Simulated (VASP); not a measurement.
# Na2H6Pt (Fm-3m) in VASP: single point with PBEsol

Aim: the single point of Na2H6Pt with PBEsol.

All numbers are computed with VASP 6.6.1; they aren't measurements. Logs are shortened: lines on timing, memory, paths and dates and some standing lists are left out, and cuts for length are marked.

### Step 1. The cell of the first run

It takes space group Fm-3m (No. 225, cubic). The conventional cell has a = 7.259 Å, b = 7.259 Å, c = 7.259 Å, α = 90.00°, β = 90.00°, γ = 90.00°. Na (site symmetry -43m) has 12 H at 2.57 Å and 4 Pt at 3.14 Å within 3.4 Å. Within 2.2 Å of H (site symmetry 4mm) lie 1 Pt at 1.64 Å. Within 2.2 Å of Pt (site symmetry m-3m) lie 6 H at 1.64 Å.

### Step 2. Single point, PBEsol

Contents of INCAR:

```
SYSTEM = Na2H6Pt
PREC     = Accurate       ! precision mode
ENCUT    = 520            ! plane-wave cutoff, eV
EDIFF    = 1E-7           ! SCF threshold, eV
ISMEAR   = 0              ! smearing method
SIGMA    = 0.05           ! smearing width, eV
LREAL    = .FALSE.        ! projectors in reciprocal space
LASPH    = .TRUE.         ! aspherical terms in the spheres
NELM     = 100            ! most SCF steps
ALGO     = Normal         ! electronic algorithm
ISIF     = 2              ! what is computed and relaxed
LWAVE    = .FALSE.        ! write WAVECAR
LCHARG   = .TRUE.         ! write CHGCAR
GGA      = PS             ! functional
LELF     = .TRUE.         ! ELF
LVHAR    = .TRUE.       
NBANDS   = 25             ! bands
```

Contents of KPOINTS:

```
Automatic mesh
0
G
  5 5 5
  0 0 0
```

Contents of POSCAR:

```
Na2H6Pt
1.0
    0.0000000000      3.6293160000      3.6293160000
    3.6293160000      0.0000000000      3.6293160000
    3.6293160000      3.6293160000      0.0000000000
Na H Pt
2 6 1
Direct
    0.7500000000      0.7500000000      0.7500000000
    0.2500000000      0.2500000000      0.2500000000
    0.7744640000      0.7744640000      0.2255360000
    0.2255360000      0.7744640000      0.2255360000
    0.7744640000      0.2255360000      0.2255360000
    0.2255360000      0.2255360000      0.7744640000
    0.7744640000      0.2255360000      0.7744640000
    0.2255360000      0.7744640000      0.7744640000
    0.0000000000      0.0000000000      0.0000000000
```

Potentials or basis: VASP PAW PBE potentials, release 64 (Na_pv, H, Pt).

The run is started by

```sh
$ cat potpaw_PBE.64/Na_pv/POTCAR potpaw_PBE.64/H/POTCAR potpaw_PBE.64/Pt/POTCAR > POTCAR
$ mpirun -np 1 vasp_std > vasp.out
```

OUTCAR:

```text
SYSTEM = Na2H6Pt
   PREC = Accurate
   ENCUT = 520
   EDIFF = 1E-7
   ISMEAR = 0
   LREAL = .FALSE.
   LASPH = .TRUE.
   NELM = 100
   ISIF = 2
   GGA = PS

 ion  position               nearest neighbor table
   1  0.750  0.750  0.750-
   2  0.250  0.250  0.250-
   3  0.774  0.774  0.226-   9 1.64
   4  0.226  0.774  0.226-   9 1.64
   5  0.774  0.226  0.226-   9 1.64
   6  0.226  0.226  0.774-   9 1.64
   7  0.774  0.226  0.774-   9 1.64
   8  0.226  0.774  0.774-   9 1.64
   9  0.000  0.000  0.000-   3 1.64   4 1.64   5 1.64   6 1.64   7 1.64   8 1.64

  LATTYP: Found a face centered cubic cell.
 ALAT       =     7.2586320000

  Lattice vectors:

 A1 = (   0.0000000000,   3.6293160000,   3.6293160000)
 A2 = (   3.6293160000,   0.0000000000,   3.6293160000)
 A3 = (   3.6293160000,   3.6293160000,   0.0000000000)

Analysis of symmetry for initial positions (statically):
=====================================================================
 Subroutine PRICEL returns:
 Original cell was already a primitive cell.

 Routine SETGRP: Setting up the symmetry group for a
 face centered cubic supercell.

 Subroutine GETGRP returns: Found 48 space group operations
 (whereof 48 operations were pure point group operations)
 out of a pool of 48 trial point group operations.

The static configuration has the point symmetry O_h .

Analysis of symmetry for dynamics (positions and initial velocities):
=====================================================================
 Subroutine PRICEL returns:
 Original cell was already a primitive cell.

 Routine SETGRP: Setting up the symmetry group for a
 face centered cubic supercell.

 Subroutine GETGRP returns: Found 48 space group operations
 (whereof 48 operations were pure point group operations)
 out of a pool of 48 trial point group operations.

The dynamic configuration has the point symmetry O_h .

 Subroutine INISYM returns: Found 48 space group operations
 (whereof 48 operations are pure point group operations),
 and found     1 'primitive' translations

----------------------------------------------------------------------------------------

                                     Primitive cell

  volume of cell :      95.6102

  direct lattice vectors                    reciprocal lattice vectors
     0.000000000  3.629316000  3.629316000    -0.137767006  0.137767006  0.137767006
     3.629316000  0.000000000  3.629316000     0.137767006 -0.137767006  0.137767006
     3.629316000  3.629316000  0.000000000     0.137767006  0.137767006 -0.137767006

  length of vectors
     5.132627909  5.132627909  5.132627909     0.238619454  0.238619454  0.238619454

  position of ions in fractional coordinates (direct lattice)
     0.750000000  0.750000000  0.750000000
     0.250000000  0.250000000  0.250000000
     0.774464000  0.774464000  0.225536000
     0.225536000  0.774464000  0.225536000
     0.774464000  0.225536000  0.225536000
     0.225536000  0.225536000  0.774464000
     0.774464000  0.225536000  0.774464000
     0.225536000  0.774464000  0.774464000
     0.000000000  0.000000000  0.000000000

  ion indices of the primitive-cell ions
   primitive index   ion index
                 1           1
                 2           2
                 3           3
                 4           4
                 5           5
                 6           6
                 7           7
                 8           8
                 9           9

----------------------------------------------------------------------------------------

 KPOINTS: Automatic mesh

Automatic generation of k-mesh.
 Grid dimensions read from file:
 generate k-points for:    5    5    5

 Generating k-lattice:

  Cartesian coordinates                     Fractional coordinates (reciprocal lattice)
    -0.027553401  0.027553401  0.027553401     0.200000000  0.000000000  0.000000000
     0.027553401 -0.027553401  0.027553401     0.000000000  0.200000000  0.000000000
     0.027553401  0.027553401 -0.027553401     0.000000000  0.000000000  0.200000000

  Length of vectors
     0.047723891  0.047723891  0.047723891

  Shift w.r.t. Gamma in fractional coordinates (k-lattice)
     0.000000000  0.000000000  0.000000000

 Subroutine IBZKPT returns following result:
 ===========================================

 Found     10 irreducible k-points:

 Following reciprocal coordinates:
            Coordinates               Weight
  0.000000  0.000000  0.000000      1.000000
  0.200000  0.000000  0.000000      8.000000
  0.400000  0.000000  0.000000      8.000000
  0.200000  0.200000  0.000000      6.000000
  0.400000  0.200000  0.000000     24.000000
 -0.400000  0.200000  0.000000     24.000000
 -0.200000  0.200000  0.000000     12.000000
  0.400000  0.400000  0.000000      6.000000
 -0.400000  0.400000  0.000000     12.000000
 -0.400000  0.400000  0.200000     24.000000
   k-points           NKPTS =     10   k-points in BZ     NKDIM =     10   number of bands    NBANDS=     25
   number of dos      NEDOS =    301   number of ions     NIONS =      9
   total plane-waves  NPLWV =  64000
   dimension x,y,z NGX =    40 NGY =   40 NGZ =   40
   dimension x,y,z NGXF=    80 NGYF=   80 NGZF=   80
   ions per type =               2   6   1
   NGX,Y,Z   is equivalent  to a cutoff of  12.96, 12.96, 12.96 a.u.
   NGXF,Y,Z  is equivalent  to a cutoff of  25.91, 25.91, 25.91 a.u.
 SYSTEM =  Na2H6Pt
   PREC   = accura    normal or accurate (medium, high low for compatibility)
   ISTART =      0    job   : 0-new  1-cont  2-samecut
   ICHARG =      2    charge: 1-file 2-atom 10-const
   ISPIN  =      1    spin polarized calculation?
   LNONCOLLINEAR =      F non collinear calculations
   LSORBIT =      F    spin-orbit coupling
   LASPH  =      T    aspherical Exc in radial PAW
   ENCUT  =  520.0 eV  38.22 Ry    6.18 a.u.   9.54  9.54  9.54*2*pi/ulx,y,z
   NELM   =    100;   NELMIN=  2; NELMDL= -5     # of ELM steps
   EDIFF  = 0.1E-06   stopping-criterion for ELM
   LREAL  =      F    real-space projection
   EDIFFG = 0.1E-05   stopping-criterion for IOM
   NSW    =      0    number of steps for IOM
   IBRION =     -1    ionic relax: 0-MD 1-quasi-New 2-CG
   NFREE  =      0    steps in history (QN), initial steepest desc. (CG)
   ISIF   =      2    stress and relaxation
   ISYM   =      2    0-nonsym 1-usesym 2-fastsym
   POTIM  = 0.5000    time-step for ionic-motion
   TEBEG  =    0.0;   TEEND  =   0.0 temperature during run
   PSTRESS=    0.0 pullay stress
   NELECT =      30.0000    total number of electrons
   NUPDOWN=      -1.0000    fix difference up-down
   EMIN   =  10.00;   EMAX   =-10.00  energy-range for DOS
   EFERMI =   0.00;   METHOD = LEGACY
   ISMEAR =     0;   SIGMA  =   0.05  broadening in eV -4-tet -1-fermi 0-gaus
   EFERMI_NEDOS =   21; number of points for ismear=-14 and -15
   IALGO  =     38    algorithm
   IMIX   =      4    mixing-type and parameters
     AMIX     =   0.40;   BMIX     =  1.00
     AMIX_MAG =   1.60;   BMIX_MAG =  1.00
  volume/ion in A,a.u.               =      10.62        71.69
  Fermi-wavevector in a.u.,A,eV,Ry     =   1.112450  2.102226 16.837819  1.237545
  Thomas-Fermi vector in A             =   2.249024
   LORBIT       =      0    0 simple, 1 ext, 2 COOP (PROOUT), +10 PAW based schemes
   GGA     = PS    functional components
   LHFCALC =     F    Hartree Fock is set to
   AEXX    =    0.0000 exact exchange contribution
   IVDW    =     0    specifies the selected vdW correction
   LEPSILON=     F    determine dielectric tensor
   LRPA    =     F    only Hartree local field effects (RPA)
 non-spin polarized calculation
 Gauss-broadening in eV      SIGMA  =   0.05
  energy-cutoff  :      520.00
  volume of cell :       95.61
 maximum number of plane-waves:      2637
 NGX is ok and might be reduce to    40
   NGX = 19   NGY = 19   NGZ = 19

 number of electron      29.9999986 magnetization

 Free energy of the ion-electron system (eV)
  ---------------------------------------------------
  ext. energy  EPLUGINS =         0.00000000
  ---------------------------------------------------
  free energy    TOTEN  =       -32.93124448 eV

  energy without entropy =      -32.93124448  energy(sigma->0) =      -32.93124448

 E-fermi :  -0.3764     XC(G=0):  -8.6944

 val. band max:       -0.6950219883   @ k =  -0.2000   0.2000   0.0000
 cond. band min:       2.9333687005   @ k =   0.4000   0.4000   0.0000
 fundamental gap:      3.6283906888
 Fermi energy:        -0.3764214068

 k-point     1 :       0.0000    0.0000    0.0000
  band No.  band energies     occupation
      1     -21.8676      2.00000
      2     -21.8676      2.00000
      3     -21.8676      2.00000
      4     -21.8451      2.00000
      5     -21.8451      2.00000
      6     -21.8451      2.00000
[... 17 lines left out ...]
     24       8.5085      0.00000
     25       9.8601      0.00000

 k-point     2 :       0.2000    0.0000    0.0000
  band No.  band energies     occupation
      1     -21.8659      2.00000
      2     -21.8656      2.00000
      3     -21.8656      2.00000
      4     -21.8483      2.00000
      5     -21.8473      2.00000
      6     -21.8473      2.00000
[... 17 lines left out ...]
     24       9.7853      0.00000
     25      11.1244      0.00000

 k-point     3 :       0.4000    0.0000    0.0000
  band No.  band energies     occupation
      1     -21.8616      2.00000
      2     -21.8601      2.00000
      3     -21.8601      2.00000
      4     -21.8551      2.00000
      5     -21.8532      2.00000
      6     -21.8532      2.00000
[... 160 lines left out ...]
 k-point     9 :      -0.4000    0.4000    0.0000
  band No.  band energies     occupation
      1     -21.8765      2.00000
      2     -21.8695      2.00000
      3     -21.8689      2.00000
      4     -21.8453      2.00000
      5     -21.8451      2.00000
      6     -21.8404      2.00000
[... 17 lines left out ...]
     24      11.5121      0.00000
     25      12.2120      0.00000

 k-point    10 :      -0.4000    0.4000    0.2000
  band No.  band energies     occupation
      1     -21.8736      2.00000
      2     -21.8720      2.00000
      3     -21.8612      2.00000
      4     -21.8530      2.00000
      5     -21.8436      2.00000
      6     -21.8419      2.00000
[... 17 lines left out ...]
     24      10.7463      0.00000
     25      11.9407      0.00000

------------------------ aborting loop because EDIFF is reached ----------------------------------------

  FORCE on cell =-STRESS in cart. coord.  units (eV):
  Direction    XX          YY          ZZ          XY          YZ          ZX
  --------------------------------------------------------------------------------------
  -------------------------------------------------------------------------------------
  Total        0.2298325      0.2298325      0.2298325     -0.0000000      0.0000000     -0.0000000
  in kB        3.8513908      3.8513908      3.8513908     -0.0000000      0.0000000     -0.0000000
  external PRESSURE =       3.8513908 kB  Pullay stress =       0.0000000 kB

 VOLUME and BASIS-vectors are now :
 -----------------------------------------------------------------------------
  energy-cutoff  :      520.00
  volume of cell :       95.61
      direct lattice vectors                 reciprocal lattice vectors
     0.000000000  3.629316000  3.629316000    -0.137767006  0.137767006  0.137767006
     3.629316000  0.000000000  3.629316000     0.137767006 -0.137767006  0.137767006
     3.629316000  3.629316000  0.000000000     0.137767006  0.137767006 -0.137767006

 POSITION                                       TOTAL-FORCE (eV/Angst)
 -----------------------------------------------------------------------------------
      5.44397      5.44397      5.44397         0.000000     -0.000000     -0.000000
      1.81466      1.81466      1.81466         0.000000      0.000000     -0.000000
      3.62932      3.62932      5.62155         0.000000      0.000000     -0.117267
      3.62932      1.63708      3.62932         0.000000      0.117267      0.000000
      1.63708      3.62932      3.62932         0.117267      0.000000      0.000000
      3.62932      3.62932      1.63708         0.000000      0.000000      0.117267
      3.62932      5.62155      3.62932         0.000000     -0.117267      0.000000
      5.62155      3.62932      3.62932        -0.117267      0.000000      0.000000
      0.00000      0.00000      0.00000        -0.000000     -0.000000     -0.000000
 -----------------------------------------------------------------------------------
    total drift:                               -0.000000     -0.000000      0.000000

  FREE ENERGIE OF THE ION-ELECTRON SYSTEM (eV)
  ---------------------------------------------------
  free  energy   TOTEN  =       -32.9312444755 eV

  energy  without entropy=      -32.9312444755  energy(sigma->0) =      -32.93124448
```

Wall time 66 s (1 thread of Intel Xeon 8259CL, shared host); peak memory 0.25 GiB.

What came out:

```
Free energy            : -32.9312 eV
Pressure               : 0.4 GPa
Largest force          : 0.117 eV/Å
Band gap on the k mesh : 3.63 eV (least direct gap 4.37 eV)
```

Forces in eV/Å, atoms in the order of the input:
```
Na   0.000  0.000  0.000
Na   0.000  0.000  0.000
H    0.000  0.000 -0.117
H    0.000  0.117  0.000
H    0.117  0.000  0.000
H    0.000  0.000  0.117
H    0.000 -0.117  0.000
H   -0.117  0.000  0.000
Pt   0.000  0.000  0.000
```

Caveat: the PAW data sets were made with another functional, which shifts forces and pressure a little; spin-orbit coupling is left out, which moves the levels of the heavy elements; an odd mesh through Γ misses points on the zone boundary, where band edges can lie.
